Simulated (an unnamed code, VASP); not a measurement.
# BaF2 (Fm-3m): VASP beside the unnamed code

Wanted: the spread between two codes on one cell, functional and k mesh. The cell is taken from a series of runs on this material, whose earlier steps may have relaxed, scaled, displaced or heated it; both programs get it as it stands.

Main program and level: unnamed code; plane waves, with VASP 6.6.1 beside it; LDA.

### 1. Set-up

The structure is cubic, space group Fm-3m (No. 225). The conventional cell has a = 6.226 Å, b = 6.226 Å, c = 6.226 Å, α = 90.00°, β = 90.00°, γ = 90.00°. Nearest to Ba lie 8 F at 2.70 Å. F has 4 Ba at 2.70 Å nearest. Farther neighbours and most contacts between anions are not listed.

Coordinates:

```cif
data_structure
_symmetry_space_group_name_H-M 'Fm-3m'
_symmetry_Int_Tables_number 225
_cell_length_a 6.2257
_cell_length_b 6.2257
_cell_length_c 6.2257
_cell_angle_alpha 90.000
_cell_angle_beta 90.000
_cell_angle_gamma 90.000
_cell_volume 241.31
loop_
_atom_site_label
_atom_site_type_symbol
_atom_site_symmetry_multiplicity
_atom_site_Wyckoff_symbol
_atom_site_fract_x
_atom_site_fract_y
_atom_site_fract_z
_atom_site_occupancy
Ba1 Ba 4 a 0.00000 0.00000 0.00000 1
F1 F 8 c 0.25000 0.75000 0.75000 1
```

### 2. VASP: relaxation of cell and atoms, LDA

The relaxed volume is the usual yardstick between codes: in a stiff, nearly cubic crystal its relative difference is about their pressure difference at one cell divided by the bulk modulus.

Lines of VASP's logs that name or quote its potential files are left out.

Input file INCAR:

```
SYSTEM = BaF2
PREC     = Accurate       ! precision mode
ENCUT    = 600            ! plane-wave cutoff, eV
EDIFF    = 1E-6           ! SCF threshold, eV
ISMEAR   = 0              ! smearing method
SIGMA    = 0.01           ! smearing width, eV
LREAL    = .FALSE.        ! projectors in reciprocal space
LASPH    = .TRUE.         ! aspherical terms in the spheres
NELM     = 100            ! most SCF steps
ALGO     = Normal         ! electronic algorithm
ISIF     = 3              ! what is computed and relaxed
LWAVE    = .FALSE.        ! write WAVECAR
LCHARG   = .FALSE.        ! write CHGCAR
IBRION   = 2              ! ionic algorithm
NSW      = 80             ! ionic steps
EDIFFG   = -0.005         ! ionic threshold
```

Input file POSCAR:

```
BaF2
1.0
    0.0000000000      3.1128654000      3.1128654000
    3.1128654000      0.0000000000      3.1128654000
    3.1128654000      3.1128654000      0.0000000000
Ba F
1 2
Direct
    0.0000000000      0.0000000000      0.0000000000
    0.2500000000      0.2500000000      0.2500000000
    0.7500000000      0.7500000000      0.7500000000
```

Input file KPOINTS:

```
regular mesh
0
G
  8 8 8
  0 0 0
```

Potentials, in the order of the species: Ba_sv and F (LDA family, release 64).

Command:

```console
$ mpirun -np 1 vasp_std > vasp.out
```

Numbers of over 12 decimals in the logs are rounded to 6 here.

Log:

```text
[banner, memory and clock lines left out]
POSCAR found type information on POSCAR BaF
 POSCAR found :  2 types and       3 ions
 LDA part: xc-table for (Slater(with rela. corr.)+CA(PZ))
 , standard interpolation
 POSCAR, INCAR and KPOINTS ok, starting setup
 FFT: planning ... GRIDC
 FFT: planning ... GRID_SOFT
 FFT: planning ... GRID
 WAVECAR not read
 entering main loop
N       E                     dE             d eps       ncg     rms          rms(c)
DAV:   1     0.172023753331E+03    0.17202E+03   -0.14264E+04   928   0.157E+03
DAV:   2    -0.129786359463E+02   -0.18500E+03   -0.18071E+03  1192   0.306E+02
DAV:   3    -0.201517174315E+02   -0.71731E+01   -0.71648E+01  1224   0.695E+01
DAV:   4    -0.203171198255E+02   -0.16540E+00   -0.16539E+00  1328   0.866E+00
DAV:   5    -0.203217678690E+02   -0.46480E-02   -0.46480E-02  1224   0.973E-01    0.820E+00
DAV:   6    -0.186701044209E+02    0.16517E+01   -0.93941E+00   928   0.236E+01    0.435E+00
DAV:   7    -0.186130209281E+02    0.57083E-01   -0.34190E-01  1200   0.532E+00    0.212E+00
DAV:   8    -0.185804578309E+02    0.32563E-01   -0.48498E-02  1128   0.250E+00    0.267E-01
DAV:   9    -0.185822534977E+02   -0.17957E-02   -0.99392E-03  1208   0.602E-01    0.135E-01
DAV:  10    -0.185830090500E+02   -0.75555E-03   -0.21792E-03   936   0.333E-01    0.444E-02
DAV:  11    -0.185829687466E+02    0.40303E-04   -0.29764E-04  1200   0.125E-01    0.132E-02
DAV:  12    -0.185829776529E+02   -0.89064E-05   -0.33089E-05   952   0.412E-02    0.107E-02
DAV:  13    -0.185829744307E+02    0.32222E-05   -0.15883E-05  1296   0.262E-02    0.176E-03
DAV:  14    -0.185829744323E+02   -0.15382E-08   -0.22006E-07   544   0.438E-03
   1 F= -.18582974E+02 E0= -.18582974E+02  d E =-.185830E+02
       N       E                     dE             d eps       ncg     rms          rms(c)
DAV:   1    -0.199918929377E+02   -0.14089E+01   -0.28575E+01   928   0.490E+01    0.953E+00
DAV:   2    -0.187651255897E+02    0.12268E+01   -0.79667E+00   928   0.213E+01    0.170E+00
DAV:   3    -0.186617814596E+02    0.10334E+00   -0.31310E-01  1040   0.529E+00    0.903E-01
DAV:   4    -0.186355966524E+02    0.26185E-01   -0.13905E-01  1296   0.269E+00    0.315E-01
DAV:   5    -0.186362168115E+02   -0.62016E-03   -0.95196E-03  1008   0.657E-01    0.184E-01
DAV:   6    -0.186371979048E+02   -0.98109E-03   -0.26919E-03  1120   0.444E-01    0.109E-01
DAV:   7    -0.186370241390E+02    0.17377E-03   -0.85099E-04   984   0.235E-01    0.196E-02
DAV:   8    -0.186370267043E+02   -0.25652E-05   -0.35883E-05  1144   0.489E-02    0.365E-03
DAV:   9    -0.186370268553E+02   -0.15106E-06   -0.95172E-07   792   0.781E-03
   2 F= -.18637027E+02 E0= -.18637027E+02  d E =-.540524E-01
       N       E                     dE             d eps       ncg     rms          rms(c)
DAV:   1    -0.186488375205E+02   -0.11811E-01   -0.23926E-01   928   0.444E+00    0.851E-01
DAV:   2    -0.186386855294E+02    0.10152E-01   -0.62053E-02   928   0.189E+00    0.140E-01
DAV:   3    -0.186378831321E+02    0.80240E-03   -0.20539E-03   968   0.421E-01    0.828E-02
DAV:   4    -0.186376698500E+02    0.21328E-03   -0.11990E-03  1368   0.236E-01    0.261E-02
DAV:   5    -0.186376727468E+02   -0.28968E-05   -0.35728E-05   984   0.491E-02    0.158E-02
DAV:   6    -0.186376797654E+02   -0.70186E-05   -0.12584E-05  1200   0.309E-02    0.725E-03
DAV:   7    -0.186376794387E+02    0.32665E-06   -0.22195E-06   760   0.121E-02
   3 F= -.18637679E+02 E0= -.18637679E+02  d E =-.547050E-01
[... lines that VASP prints between these steps are left out, but for these:]
 reached required accuracy - stopping structural energy minimisation
```

From OUTCAR (step 2):

```text
 ion  position               nearest neighbor table
   1  0.000  0.000  0.000-   3 2.70   3 2.70   3 2.70   2 2.70   2 2.70   2 2.70   3 2.70   2 2.70

   2  0.250  0.250  0.250-   1 2.70   1 2.70   1 2.70   1 2.70
   3  0.750  0.750  0.750-   1 2.70   1 2.70   1 2.70   1 2.70

----------------------------------------------------------------------------------------

  volume of cell :      60.3269

  direct lattice vectors                    reciprocal lattice vectors
     0.000000000  3.112865400  3.112865400    -0.160623713  0.160623713  0.160623713
     3.112865400  0.000000000  3.112865400     0.160623713 -0.160623713  0.160623713
     3.112865400  3.112865400  0.000000000     0.160623713  0.160623713 -0.160623713

 Following reciprocal coordinates:
            Coordinates               Weight
  0.000000  0.000000  0.000000      1.000000
  0.125000  0.000000  0.000000      8.000000
  0.250000  0.000000  0.000000      8.000000
  0.375000  0.000000  0.000000      8.000000
  0.500000  0.000000  0.000000      4.000000
  0.125000  0.125000  0.000000      6.000000
  0.250000  0.125000  0.000000     24.000000
  0.375000  0.125000  0.000000     24.000000
  0.500000  0.125000  0.000000     24.000000
 -0.375000  0.125000  0.000000     24.000000
 -0.250000  0.125000  0.000000     24.000000
 -0.125000  0.125000  0.000000     12.000000
  0.250000  0.250000  0.000000      6.000000
  0.375000  0.250000  0.000000     24.000000
  0.500000  0.250000  0.000000     24.000000
 -0.375000  0.250000  0.000000     24.000000
 -0.250000  0.250000  0.000000     12.000000
  0.375000  0.375000  0.000000      6.000000
  0.500000  0.375000  0.000000     24.000000
 -0.375000  0.375000  0.000000     12.000000
  0.500000  0.500000  0.000000      3.000000
  0.375000  0.250000  0.125000     24.000000
  0.500000  0.250000  0.125000     48.000000
 -0.375000  0.250000  0.125000     24.000000
 [... further k-points ...]
[...]
13       5.2879      0.00000
     14       6.9042      0.00000
     15       7.1504      0.00000
     16       9.0188      0.00000

 k-point    13 :       0.2500    0.2500    0.0000
  band No.  band energies     occupation
      1     -24.8351      2.00000
      2     -20.9471      2.00000
      3     -20.8951      2.00000
      4     -10.0760      2.00000
      5     -10.0760      2.00000
      6      -9.6877      2.00000
      7      -3.4527      2.00000
      8      -3.4527      2.00000
      9      -3.2572      2.00000
     10      -3.2424      2.00000
     11      -2.2706      2.00000
     12      -2.2706      2.00000
     13       5.5342      0.00000
     14       7.0448      0.00000
     15       7.7435      0.00000
     16       8.2794      0.00000

 k-point    14 :       0.3750    0.2500    0.0000
  band No.  band energies     occupation
      1     -24.7464      2.00000
      2     -21.0519      2.00000
      3     -20.9397      2.00000
      4     -10.1577      2.00000
      5     -10.1574      2.00000
      6      -9.6936      2.00000
      7      -3.4852      2.00000
      8      -3.2528      2.00000
      9      -3.2222      2.00000
     10      -2.8948      2.00000
     11      -2.3109      2.00000
     12      -2.3018      2.00000
     13       5.4302      0.00000
     14       7.7252      0.00000
     15       7.8988      0.00000
     16       7.9415      0.00000

 k-point    15 :       0.5000    0.2500    0.0000
  band No.  band energies     occupation
      1     -24.6752      2.00000
      2     -21.1186      2.00000
      3     -20.9919      2.00000
      4     -10.1765      2.00000
      5     -10.1740      2.00000
      6      -9.7855      2.00000
      7      -3.5234      2.00000
      8      -3.1364      2.00000
      9      -3.0530      2.00000
     10      -2.5953      2.00000
     11      -2.4019      2.00000
     12      -2.3659      2.00000
     13       5.4132      0.00000
     14       7.5084      0.00000
     15       7.7124      0.00000
     16       8.3600      0.00000

 [... further k-points ...]

------------------------ aborting loop because EDIFF is reached ----------------------------------------

  FORCE on cell =-STRESS in cart. coord.  units (eV):
  Direction    XX          YY          ZZ          XY          YZ          ZX
  --------------------------------------------------------------------------------------
  augment    28.35653    28.35653    28.35653    -0.00005    -0.00005    -0.00005
  -------------------------------------------------------------------------------------
  Total        0.0030351      0.0030351      0.0030351      0.0000000      0.0000000      0.0000000
  in kB        0.0863261      0.0863261      0.0863261      0.0000000      0.0000000      0.0000000
  external PRESSURE =       0.0863261 kB  Pullay stress =       0.0000000 kB

 VOLUME and BASIS-vectors are now :
 -----------------------------------------------------------------------------
  energy-cutoff  :      600.00
  volume of cell :       56.33
      direct lattice vectors                 reciprocal lattice vectors
     0.000000000  3.042547420  3.042547420    -0.164335976  0.164335976  0.164335976
     3.042547420  0.000000000  3.042547420     0.164335976 -0.164335976  0.164335976
     3.042547420  3.042547420 -0.000000000     0.164335976  0.164335976 -0.164335976

 POSITION                                       TOTAL-FORCE (eV/Angst)
 -----------------------------------------------------------------------------------
      0.00000      0.00000      0.00000         0.000000      0.000000     -0.000000
      1.52127      1.52127      1.52127        -0.000000     -0.000000     -0.000000
      4.56382      4.56382      4.56382         0.000000      0.000000      0.000000
 -----------------------------------------------------------------------------------
    total drift:                                0.000000      0.000000      0.000000

  FREE ENERGIE OF THE ION-ELECTRON SYSTEM (eV)
  ---------------------------------------------------
  free  energy   TOTEN  =       -18.6376794387 eV

  energy  without entropy=      -18.6376794387  energy(sigma->0) =      -18.63767944

 reached required accuracy - stopping structural energy minimisation

[... 9 further parts left out ...]
```

Harder data sets than Ba_sv exist (the GW ones), and pressures, volumes and forces can shift noticeably with them.

### 3. The unnamed code: relaxation of cell and atoms, LDA

The unnamed code runs on its default PAW (the set named soft_2) files.

The same cell, functional (in two slightly different forms) and mesh now go to the unnamed code.

Input file input.yaml:

```yaml
crystal:
  lattice:
    - [0.0, 3.1128654, 3.1128654]
    - [3.1128654, 0.0, 3.1128654]
    - [3.1128654, 3.1128654, 0.0]
  atoms:
    - { symbol: Ba, position: [0.0, 0.0, 0.0] }
    - { symbol: F, position: [0.25, 0.25, 0.25] }
    - { symbol: F, position: [0.75, 0.75, 0.75] }
basis:
  ecutwfc: 420
  xc_grid: 2
hamiltonian:
  xc: lda
kpoints:
  mp_grid: { grid: [8, 8, 8] }
scf:
  occupations: { method: fixed }
  max_iter: 100
relax:
  f_tol: 0.005
  max_steps: 60
  cell: {}
output:
  forces: true
  stress: true
checkpoint:
  write: "../cell.run"
  compress: false
  write_wavefunctions: false
  write_every: 100000
```

Command:

```console
$ dft run input.yaml --threads 4 --pin off --max-ram 7536MiB --backend cpu --events-out ev --progress --plain --runs-dir out
```

Log:

```text
Engine: dft, x86_64-unknown-linux-gnu
Pseudopotentials: kind: paw
Pseudopotential: Ba, paw, valence charge 10, recommended cutoff 420 eV (normal), Ba.paw
Pseudopotential: F, paw, valence charge 7, recommended cutoff 420 eV (normal), F.paw
Functional definition: SPW92
  exchange = slater_x
  correlation = pw_c
Crystal: 3 atoms, lattice volume = 60.327 Å³
Basis set: ecut = 420 eV, 1243 PW (Γ), exchange–correlation on 60×60×60 points (8 copies of the dense FFT grid, shifted against one another)
Bands: 16, of which v1, the nominal top of the filled ones, is band 12 counted from 1 (11 counted from 0)
Symmetry: 48 space group operations
Space group: Fm-3m (ITA 225), of the structure as read, at distance tolerance 3.9e-5 Å
k-points: 29 of 512
Non-local potential: Ba, projectors of the file, l = 0: 3, l = 1: 2, l = 2: 2, l = 3: 2
Non-local potential: F, projectors of the file, l = 0: 2, l = 1: 2, l = 2: 1
PAW form: soft (Blöchl's): semilocal exchange-correlation on the pseudo side does not see the compensation charge
PAW frozen core: Ba, regenerated for the run's functional, and the local potential with it (the file was generated under x = pbe(κ = 0.804, μ = 0.219515), c = pbe(β = 0.066725))
PAW frozen core: F, regenerated for the run's functional, and the local potential with it (the file was generated under x = pbe(κ = 0.804, μ = 0.219515), c = pbe(β = 0.066725))
PAW one-centre angular grid: Ba, 194 points (default); XC on 64 Gauss nodes
PAW one-centre angular grid: F, 110 points (default); XC on 64 Gauss nodes
Initial density: superposition of atomic densities (neutral atoms: chi_scale 0, normalization atom), corrected by the library's trained network
Initial wavefunctions: pseudopotential atomic-orbital guess
Functional: x = slater, c = lda
SCF iter   1: F=—  HF=-7373.292267 eV  |F-HF|=—  |Δ(HF+E_count)|=         —  Δρ=1.59e-2  dr2=1.14e-1  ethr=1.77e-3  ⟨swp⟩=5.1  Hψ=2418  notcnv=0  defer=42
preconditioner: auto → none  [insulator: Δε(μ)=6.121 eV  Ē_g=16.277 eV  n_scr=14 (ndim 8)  ℏωp=23.4 eV  f_vac=0.138  ε∞_Penn≈3.1]
SCF iter   2: F=—  HF=-7373.272391 eV  |F-HF|=—  |Δ(HF+E_count)|=   1.99e-2  Δρ=1.10e-2  dr2=4.10e-2  ethr=4.77e-4  ⟨swp⟩=2.4  Hψ=1103  notcnv=0  defer=43
SCF iter   3: F=—  HF=-7373.260474 eV  |F-HF|=—  |Δ(HF+E_count)|=   1.19e-2  Δρ=1.40e-3  dr2=5.69e-4  ethr=1.71e-4  ⟨swp⟩=2.4  Hψ=747  notcnv=0  defer=52
SCF iter   4: F=—  HF=-7373.260269 eV  |F-HF|=—  |Δ(HF+E_count)|=   2.04e-4  Δρ=3.12e-4  dr2=2.89e-5  ethr=2.37e-6  ⟨swp⟩=2.2  Hψ=1048  notcnv=0  defer=53
SCF iter   5: F=—  HF=-7373.260262 eV  |F-HF|=—  |Δ(HF+E_count)|=   7.68e-6  Δρ=1.76e-5  dr2=6.14e-8  ethr=1.20e-7  ⟨swp⟩=2.1  Hψ=664  notcnv=0  defer=31
SCF iter   6: F=-7373.260262 eV  HF=-7373.260262 eV  |F-HF|=6.40e-9  |Δ(HF+E_count)|=   2.72e-8  Δρ=5.87e-6  dr2=8.87e-9  ethr=2.56e-10  ⟨swp⟩=3.0  Hψ=2030  notcnv=0
SCF 1 converged in 6 iterations: F = -7373.260262 eV  dr2 = 8.87e-9
  greatest PAW one-centre occupation: 0.955 electrons in one spin orbital (limit 2), on the Ba atom at site 0 (counted from 0), in its partial waves of l = 0
relax step   1: F+E_penalty+E_count = -7373.26026171 eV  Δ(F+E_penalty+E_count) = +0.000e0 eV  max|allowed force component| = 1.388e-17 eV/Å  Δτ_max = 0.0000 Å  P = -5.155 GPa  Ω = 60.327 Å³  (6 SCF iters, dr2 threshold 1.00e-7 eV, accepted)
[...]
relax step   5: F+E_penalty+E_count = -7373.36039440 eV  Δ(F+E_penalty+E_count) = -2.010e-4 eV  max|allowed force component| = 5.821e-17 eV/Å  Δτ_max = 0.0000 Å  P = -0.002 GPa  Ω = 55.535 Å³  energy of the carried Pulay correction = +1.762e-2 eV  (4 SCF iters, dr2 threshold 1.14e-8 eV, accepted)
[...]
relax step   6: F+E_penalty+E_count = -7373.34948010 eV  Δ(F+E_penalty+E_count) = +1.091e-2 eV  max|allowed force component| = 5.975e-17 eV/Å  Δτ_max = 0.0000 Å  P = -0.417 GPa  Ω = 55.535 Å³  stress off target by 4.17e-1 GPa  SCF on the basis re-selected at this cell (its energy is not comparable with the rows above)  (6 SCF iters)
[...]
relax step   7: F+E_penalty+E_count = -7373.35105948 eV  Δ(F+E_penalty+E_count) = -1.579e-3 eV  max|allowed force component| = 7.286e-17 eV/Å  Δτ_max = 0.0000 Å  P = +0.012 GPa  Ω = 55.219 Å³  energy of the carried Pulay correction = +1.179e-3 eV  (4 SCF iters, dr2 threshold 3.00e-7 eV, accepted)
[...]
relax step   8: F+E_penalty+E_count = -7373.34966784 eV  Δ(F+E_penalty+E_count) = +1.392e-3 eV  max|allowed force component| = 7.170e-17 eV/Å  Δτ_max = 0.0000 Å  P = -0.014 GPa  Ω = 55.219 Å³  stress off target by 1.45e-2 GPa  SCF on the basis re-selected at this cell (its energy is not comparable with the rows above)  (6 SCF iters)
basis re-selected at this cell: Δ(F+E_penalty+E_count) = +1.392e-3 eV, ΔP = -0.026 GPa vs the last step (what re-selecting the basis moved, of the pressure what is left beyond the Pulay correction that the steps carried, after the strain that the cell walked since its last selection, with what the two solves' SCF thresholds leave and, on support functions, any second-order correction that the steps lacked; it is no m [...]
SCF converged after 6 iterations
Free energy (F): -7373.349668 eV
Harris-Foulkes:  -7373.349668 eV  (|F-HF|=5.46e-12)
Internal energy: -7373.349668 eV  (E = F + TS)
E sigma→0 (E₀):  -7373.349668 eV
Fermi energy:    3.458230 eV
--- Per-component energies (eV) ---
  E_band       = -91.525895
  E_kinetic    = 582.246162
  E_local      = -1495.863462  (includes V_loc(G=0)·N_el)
  E_nonlocal   = 211.536203
  E_hartree    = 561.960109
  E_xc         = -325.216175
  E_vxc        = -340.789743  (∫ρ·V_xc dr)
  E_paw        = -5432.622809  (= ΣΔE_a)
  E_vpaw       = -172.579369  (= ΣTr[D̂ρ^β])
  E_aug_tail   = 0.004041  (compensation charges beyond the density's cutoff)
  E_ewald      = -1475.902755
  E_core_change = 0.509019  (= ΣΔE_core)
  E_smearing   = -0.000000  (= −TS)
  E_closure    = 0.000000  (closes the sum)
  Σ components = -7373.349668   (vs F -7373.349668, Δ=0.00e0)
--- Forces (eV/Å), atoms counted from 1 ---
  atom   1  Ba    -0.00000000     0.00000000    -0.00000000
  atom   2  F      0.00000000     0.00000000     0.00000000
  atom   3  F     -0.00000000    -0.00000000    -0.00000000
  max |Σ_I F_I| component: 2.31e-17 eV/Å
--- Stress (GPa, compression-positive) ---
       -0.014496       0.000000       0.000000
        0.000000      -0.014496       0.000000
        0.000000       0.000000      -0.014496
  P = ⅓ Tr σ = -0.0145 GPa (-0.145 kbar)
--- Relaxed structure (6 steps of the walk, 6 accepted, 2 SCFs on fresh bases) ---
  F+E_penalty+E_count = -7373.34966784 eV   max|allowed force component| = 7.170e-17 eV/Å   (the final SCF, on the basis selected at the relaxed cell)
  cell:  # Å, volume = 55.2194 Å³
    - [0, 3.022414, 3.022414]
    - [3.022414, 0, 3.022414]
    - [3.022414, 3.022414, 0]
  atoms:
    - { symbol: Ba, position: [0, 0, 0] }
    - { symbol: F, position: [0.25, 0.25, 0.25] }
    - { symbol: F, position: [0.750000, 0.750000, 0.750000] }
```

It took 6.6 s on 4 threads of AMD EPYC 9R45 (Zen 5), shared host; peak memory 0.49 GiB.

The column dr2 measures how far the density is from self-consistency, as an energy; F and HF (Harris–Foulkes) agree once it is small.

### 4. Differences

Known differences besides the potentials themselves: the two LDA forms differ slightly; fixed occupations in the unnamed code, narrow Gaussian smearing in VASP; the cutoff is 420 eV in the unnamed code and 600 eV in VASP; VASP's log shows a relativistic correction to its local exchange, the unnamed code's none; the unnamed code adds a Pulay correction to the stress that steers its cell, VASP none. Total energies have different zeros and are not compared.

The two programs side by side:

```tsv
quantity	unnamed code	VASP	difference
volume (Å³)	55.22	56.33	-1.97 %
edge a after relaxation, in the typed setting (Å)	4.274	4.303	-0.66 %
```

### 5. What came out

```
difference in volume (relaxation of cell and atoms, LDA) : -2.0 %
```

The difference in volume is -2.0 % (relaxation of cell and atoms, LDA), beyond the 1.2 % picked in this series as the mark of a large difference, as far as the stopping tolerances let one tell. What causes the difference of the relaxation of cell and atoms, LDA pair stays open here. Such differences can come from data sets, numerical settings and the points named under the comparisons, not from the functional's error against experiment.

[Lines on the potential files, build, host, timing and source positions are cut from VASP's logs without a mark.]

[Logs are printed without paths, hosts, clocks, repeated set-up lines and the standing remarks that a program may print on its own settings, such as how far it seeks lower states.]

[Hosts, paths, dates, database ids (printed as entryN), source tags and the programs' standing remarks are cut or masked in the printed files.]

[VASP runs that did not converge can be left out without a line of their own.]
